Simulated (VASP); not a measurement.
# K8Au8F31 (a cell with a defect) in VASP: single point with PBEsol

Aim: the single point of K8Au8F31 (a cell with a defect) with PBEsol.

Program: VASP 6.6.1. These are calculated values, not measurements. Logs are shortened: lines on timing, memory, paths and dates and some standing lists are left out, and cuts for length are marked.

### Step 1. The cell of the first run

The cell holds a defect, 47 atoms: a = 8.557 Å, b = 8.557 Å, c = 11.333 Å, α = 90.00°, β = 90.00°, γ = 90.00°.

### Step 2. Single point, PBEsol, collinear spin

Input file INCAR:

```
SYSTEM = K8Au8F31
PREC = Accurate ; ENCUT = 520
EDIFF = 1E-6 ; ISMEAR = -1
SIGMA = 0.01 ; LREAL = Auto
LASPH = .True. ; NELM = 150
ALGO = Normal ; ISIF = 2
LWAVE = .False. ; LCHARG = .False.
ISPIN = 2 ; MAGMOM = 0 0 0 0 0 0 0 0 0.4 0 0 0 0 0 0 0 0.25 0 0 0 0.04 0 0 0 0 0 0 0 0 0 0 0.05 0 0 0 0 0 0 0 0 0 0 0 0 0 0 0
LORBIT = 11 ; NUPDOWN = 1.0
LMAXMIX = 4 ; GGA = PS
NBANDS = 222
```

Input file KPOINTS:

```
regular mesh
0
Gamma
  1 1 1
  0 0 0
```

Input file POSCAR:

```
K8Au8F31
1.0
    6.0505001800      6.0505001800      0.0000000000
   -6.0505001800      6.0505001800      0.0000000000
    0.0000000000      0.0000000000     11.3334568400
K Au F
8 8 31
Direct
   -0.0001007118      0.0006124769      0.7503993970
    0.0017153458      0.4971259945      0.2548851142
    0.5078305860     -0.0129063069      0.2404948784
    0.4960850385      0.4936602495      0.7455071111
    0.0018128357      0.0011551827      0.2549036595
   -0.0001622156      0.4975203250      0.7504134164
    0.4962032257      0.0044671129      0.7455147266
    0.5077004495      0.5110823639      0.2405314988
    0.2394819971      0.2490998999      0.5024684639
    0.2491213832      0.7490826125     -0.0029395101
    0.7489121764      0.2491040854      0.0034946713
    0.7516233299      0.7490504357      0.5002850133
    0.2519034711      0.2490909883      0.0056206616
    0.2558994979      0.7491349927      0.4965529231
    0.7441708514      0.2490580237      0.4986417097
    0.7526104251      0.7490576521     -0.0039930185
    0.0784593953      0.2490497376      0.6323537281
    0.0978424932      0.7491213019      0.1234287802
    0.5890054386      0.2491341790      0.1244385459
    0.5848139961      0.7490013577      0.6147859088
    0.0698592155      0.2491929411      0.3842711235
    0.0795974766      0.7491121645      0.8850101716
    0.5864918409      0.2490772772      0.8853573385
    0.5970582524      0.7490708409      0.3758969616
    0.4007280962      0.7491004364      0.8710904408
    0.9082766075      0.2490818725      0.8836004114
    0.9184881197      0.7491128327      0.3853403685
    0.2497523048      0.4101744560      0.8866251027
    0.2642069451      0.9109613407      0.3773652107
    0.7349925854      0.4098976464      0.3790250631
    0.7454755983      0.9100754287      0.8772156659
    0.4158915902      0.2491360483      0.6145223664
    0.4198880884      0.7490929387      0.1089152583
    0.9113144498      0.2491467066      0.1217328429
    0.9063013477      0.7490306319      0.6236997834
    0.2546955275      0.4090981538      0.1259315207
    0.2474101236      0.9094072721      0.6157445876
    0.7509494424      0.4100783050      0.6176600714
    0.7588206079      0.9099541786      0.1155981325
    0.2547588895      0.0890435923      0.1258973441
    0.2473184846      0.5888301969      0.6157211537
    0.7510223437      0.0878693838      0.6175323758
    0.7587186906      0.5882427849      0.1156595030
    0.2498139701      0.0880741830      0.8865725454
    0.2641154239      0.5873474847      0.3773334929
    0.7350960771      0.0883508834      0.3789192812
    0.7453927974      0.5879605012      0.8772762663
```

Potentials or basis: VASP PAW PBE potentials, release 64 (K_sv, Au, F).

Started as:

```bash
$ cat potpaw_PBE.64/K_sv/POTCAR potpaw_PBE.64/Au/POTCAR potpaw_PBE.64/F/POTCAR > POTCAR
$ mpirun -np 1 vasp_gam > vasp.out
```

OUTCAR:

```text
SYSTEM = K8Au8F31
   PREC = Accurate
   ENCUT = 520
   EDIFF = 1E-6
   ISMEAR = -1
   LREAL = Auto
   LASPH = .True.
   NELM = 150
   ISIF = 2
   ISPIN = 2
   LORBIT = 11
   NUPDOWN = 1.0
   GGA = PS

 ion  position               nearest neighbor table
   1  1.000  0.001  0.750-  17 2.60  35 2.71  42 2.71  31 2.72  26 2.72  37 2.72  22 2.72  44 2.74

   2  0.002  0.497  0.255-  21 2.64  27 2.71  34 2.72  36 2.72  43 2.72  18 2.75  45 2.75  30 2.78

   3  0.508  0.987  0.240-  33 2.63  46 2.64  39 2.66  24 2.66  40 2.67  29 2.68  19 2.69
   4  0.496  0.494  0.746-  32 2.66  41 2.71  38 2.71  47 2.73  25 2.73  23 2.74  28 2.74  20 2.75

   5  0.002  0.001  0.255-  21 2.64  27 2.71  34 2.72  40 2.72  39 2.72  18 2.75  29 2.75  46 2.78

   6  1.000  0.498  0.750-  17 2.60  35 2.71  38 2.71  47 2.72  26 2.72  41 2.72  22 2.73  28 2.74

   7  0.496  0.004  0.746-  32 2.66  37 2.71  42 2.71  31 2.73  25 2.73  23 2.74  44 2.74  20 2.75

   8  0.508  0.511  0.241-  33 2.63  30 2.64  43 2.66  24 2.66  36 2.67  45 2.68  19 2.69
   9  0.239  0.249  0.502-  32 1.97  21 1.98  17 2.02
  10  0.249  0.749  0.997-  22 1.93  25 1.93  18 1.93  33 1.93
  11  0.749  0.249  0.003-  26 1.93  23 1.93  34 1.93  19 1.94
  12  0.752  0.749  0.500-  35 1.93  20 1.93  27 1.93  24 1.93
  13  0.252  0.249  0.006-  28 1.93  44 1.93  40 1.93  36 1.93
  14  0.256  0.749  0.497-  37 1.93  41 1.93  45 1.94  29 1.94
  15  0.744  0.249  0.499-  38 1.93  42 1.93  46 1.93  30 1.93
  16  0.753  0.749  0.996-  31 1.93  47 1.93  43 1.93  39 1.93
  17  0.078  0.249  0.632-   9 2.02   1 2.60   6 2.60
  18  0.098  0.749  0.123-  10 1.93   2 2.75   5 2.75
  19  0.589  0.249  0.124-  11 1.94   8 2.69   3 2.69
  20  0.585  0.749  0.615-  12 1.93   4 2.75   7 2.75
  21  0.070  0.249  0.384-   9 1.98   2 2.64   5 2.64
  22  0.080  0.749  0.885-  10 1.93   1 2.72   6 2.73
[... 23 lines left out ...]
  46  0.735  0.088  0.379-  15 1.93   3 2.64   5 2.78
  47  0.745  0.588  0.877-  16 1.93   6 2.72   4 2.73

  LATTYP: Found a simple tetragonal cell.
 ALAT       =     8.5566994137
 C/A-ratio  =     1.3245126762

  Lattice vectors:

 A1 = (   6.0505001800,   6.0505001800,   0.0000000000)
 A2 = (  -6.0505001800,   6.0505001800,   0.0000000000)
 A3 = (   0.0000000000,   0.0000000000,  11.3334568400)

Analysis of symmetry for initial positions (statically):
=====================================================================
 Subroutine PRICEL returns:
 Original cell was already a primitive cell.

 Routine SETGRP: Setting up the symmetry group for a
 simple tetragonal supercell.

 Subroutine GETGRP returns: Found  1 space group operations
[... 239 lines left out ...]
  ext. energy  EPLUGINS =         0.00000000
  ---------------------------------------------------
  free energy    TOTEN  =      -182.91206223 eV

  energy without entropy =     -182.91206223  energy(sigma->0) =     -182.91206223

 E-fermi :  -0.8460     XC(G=0):  -8.6979

 val. band max:       -0.5707173798   @ k =   0.0000   0.0000   0.0000
 cond. band min:       0.3450602425   @ k =   0.0000   0.0000   0.0000
 fundamental gap:      0.9157776223
 Fermi energy:        -0.3084696856

 spin component 1

 k-point     1 :       0.0000    0.0000    0.0000
  band No.  band energies     occupation
      1     -28.0569      1.00000
      2     -28.0430      1.00000
      3     -27.8336      1.00000
      4     -27.8205      1.00000
      5     -27.7646      1.00000
      6     -27.7518      1.00000
[... 192 lines left out ...]
    199       4.5916      0.00000
    200       5.0801      0.00000
 Fermi energy:        -0.8459998967

 spin component 2

 k-point     1 :       0.0000    0.0000    0.0000
  band No.  band energies     occupation
      1     -28.0565      1.00000
      2     -28.0425      1.00000
      3     -27.8334      1.00000
      4     -27.8203      1.00000
      5     -27.7645      1.00000
      6     -27.7517      1.00000
[... 192 lines left out ...]
    199       4.6626      0.00000
    200       5.0851      0.00000
 [bands above 200 left out]

------------------------ aborting loop because EDIFF is reached ----------------------------------------

  FORCE on cell =-STRESS in cart. coord.  units (eV):
  Direction    XX          YY          ZZ          XY          YZ          ZX
  --------------------------------------------------------------------------------------
  -------------------------------------------------------------------------------------
  Total        0.9290821      0.9473899      3.2093475      0.1644989     -0.5543470     -0.5497729
  in kB        1.7938649      1.8292134      6.1965845      0.3176134     -1.0703291     -1.0614974
  external PRESSURE =       3.2732209 kB  Pullay stress =       0.0000000 kB

 VOLUME and BASIS-vectors are now :
 -----------------------------------------------------------------------------
  energy-cutoff  :      520.00
  volume of cell :      829.80
      direct lattice vectors                 reciprocal lattice vectors
     6.050500180  6.050500180  0.000000000     0.082637796  0.082637796  0.000000000
    -6.050500180  6.050500180  0.000000000    -0.082637796  0.082637796  0.000000000
     0.000000000  0.000000000 11.333456840     0.000000000  0.000000000  0.088234333

 POSITION                                       TOTAL-FORCE (eV/Angst)
 -----------------------------------------------------------------------------------
      6.04619      6.05360      8.50462        -0.010617      0.010148     -0.002319
     -2.99748      3.01824      2.88873        -0.004394      0.008429     -0.000792
     -2.89978      9.04504      2.72564        -0.025181     -0.002574      0.009170
      0.01467      5.98845      8.44917        -0.015112      0.015862      0.011285
      0.00398      0.01796      2.88894         0.008569     -0.008473     -0.001323
      3.03927      9.05977      8.50478         0.011043     -0.011289     -0.007467
[... 39 lines left out ...]
      3.91313      4.98227      4.29447         0.049447     -0.050590     -0.064416
      0.95254      8.06745      9.94257         0.060674     -0.064981     -0.080982
 -----------------------------------------------------------------------------------
    total drift:                                0.005376     -0.016084     -0.001943

  FREE ENERGIE OF THE ION-ELECTRON SYSTEM (eV)
  ---------------------------------------------------
  free  energy   TOTEN  =      -182.9120622346 eV

  energy  without entropy=     -182.9120622346  energy(sigma->0) =     -182.91206223

 total charge

# of ion       s       p       d       tot
------------------------------------------
    1        1.952   5.578   0.023   7.553
    2        1.952   5.577   0.022   7.550
    3        1.953   5.579   0.024   7.555
    4        1.952   5.577   0.021   7.551
    5        1.952   5.577   0.022   7.550
    6        1.952   5.578   0.023   7.553
[... 39 lines left out ...]
   46        1.738   4.303   0.000   6.041
   47        1.738   4.301   0.000   6.039
--------------------------------------------------
tot         73.983 181.603  68.443 324.028

 magnetization (x)

# of ion       s       p       d       tot
------------------------------------------
    1        0.000   0.000   0.000   0.001
    2       -0.000   0.000   0.000   0.000
    3        0.000   0.000   0.000   0.000
    4       -0.000   0.000   0.000   0.000
    5       -0.000   0.000   0.000   0.000
    6        0.000   0.000   0.000   0.001
[... 39 lines left out ...]
   46        0.000   0.000   0.000   0.000
   47        0.000   0.000   0.000   0.000
--------------------------------------------------
tot          0.061   0.343   0.428   0.832
```

Run time: 17 min. Hardware: 1 thread of AMD EPYC, shared host; peak memory 0.98 GiB.

What came out:

```yaml
Free_energy: -182.9121 eV
Pressure: 0.3 GPa
Largest_force: 0.900 eV/Å
Net_moment: 1.00 μB per cell
Site_moments: K +0.00; Au +0.51, +0.00 (each value once); F +0.23, +0.00, +0.04, -0.00 (each value once) μB
Valence_electrons_inside_the_program's_atomic_spheres: K 7.55; Au 9.48, 9.56, 9.55 (each value once); F 6.03, 6.04 (each value once)
```

Forces on the atoms (eV/Å):
```
K   -0.011  0.010 -0.002
K   -0.004  0.008 -0.001
K   -0.025 -0.003  0.009
K   -0.015  0.016  0.011
K    0.009 -0.008 -0.001
K    0.011 -0.011 -0.007
K    0.018 -0.014  0.014
K    0.000 -0.028  0.010
Au   0.339  0.343 -0.538
Au   0.007  0.010  0.013
Au  -0.008 -0.006  0.013
Au  -0.003 -0.004 -0.014
Au   0.004  0.006  0.013
Au   0.001  0.000 -0.032
Au   0.047  0.048  0.073
Au  -0.004 -0.003  0.007
F   -0.448 -0.450  0.637
F   -0.052 -0.054  0.083
F   -0.057 -0.058  0.078
F   -0.062 -0.062  0.077
F    0.037  0.034 -0.078
F   -0.060 -0.060 -0.069
F   -0.064 -0.067 -0.088
F   -0.051 -0.050 -0.075
F    0.049  0.051 -0.084
F    0.065  0.066 -0.093
F    0.057  0.057 -0.075
F   -0.065  0.063 -0.088
F   -0.051  0.046 -0.084
F   -0.048  0.047 -0.063
F   -0.066  0.060 -0.085
F    0.090  0.087 -0.085
F    0.051  0.052  0.051
F    0.068  0.068  0.093
F    0.062  0.060  0.091
F   -0.064  0.055  0.078
F   -0.069  0.062  0.094
F   -0.064  0.038  0.051
F   -0.052  0.066  0.078
F    0.051 -0.062  0.075
F    0.060 -0.067  0.096
F    0.038 -0.067  0.050
F    0.067 -0.052  0.083
F    0.061 -0.063 -0.088
F    0.044 -0.049 -0.081
F    0.049 -0.051 -0.064
F    0.061 -0.065 -0.081
```

Caveat: the k points lie up to 0.73 Å⁻¹ apart; the PAW data sets were made with another functional, which shifts forces and pressure a little; spin-orbit coupling is left out, which moves the levels of the heavy elements; the total moment is fixed, so each spin has its own Fermi level and the state may be an excited one.
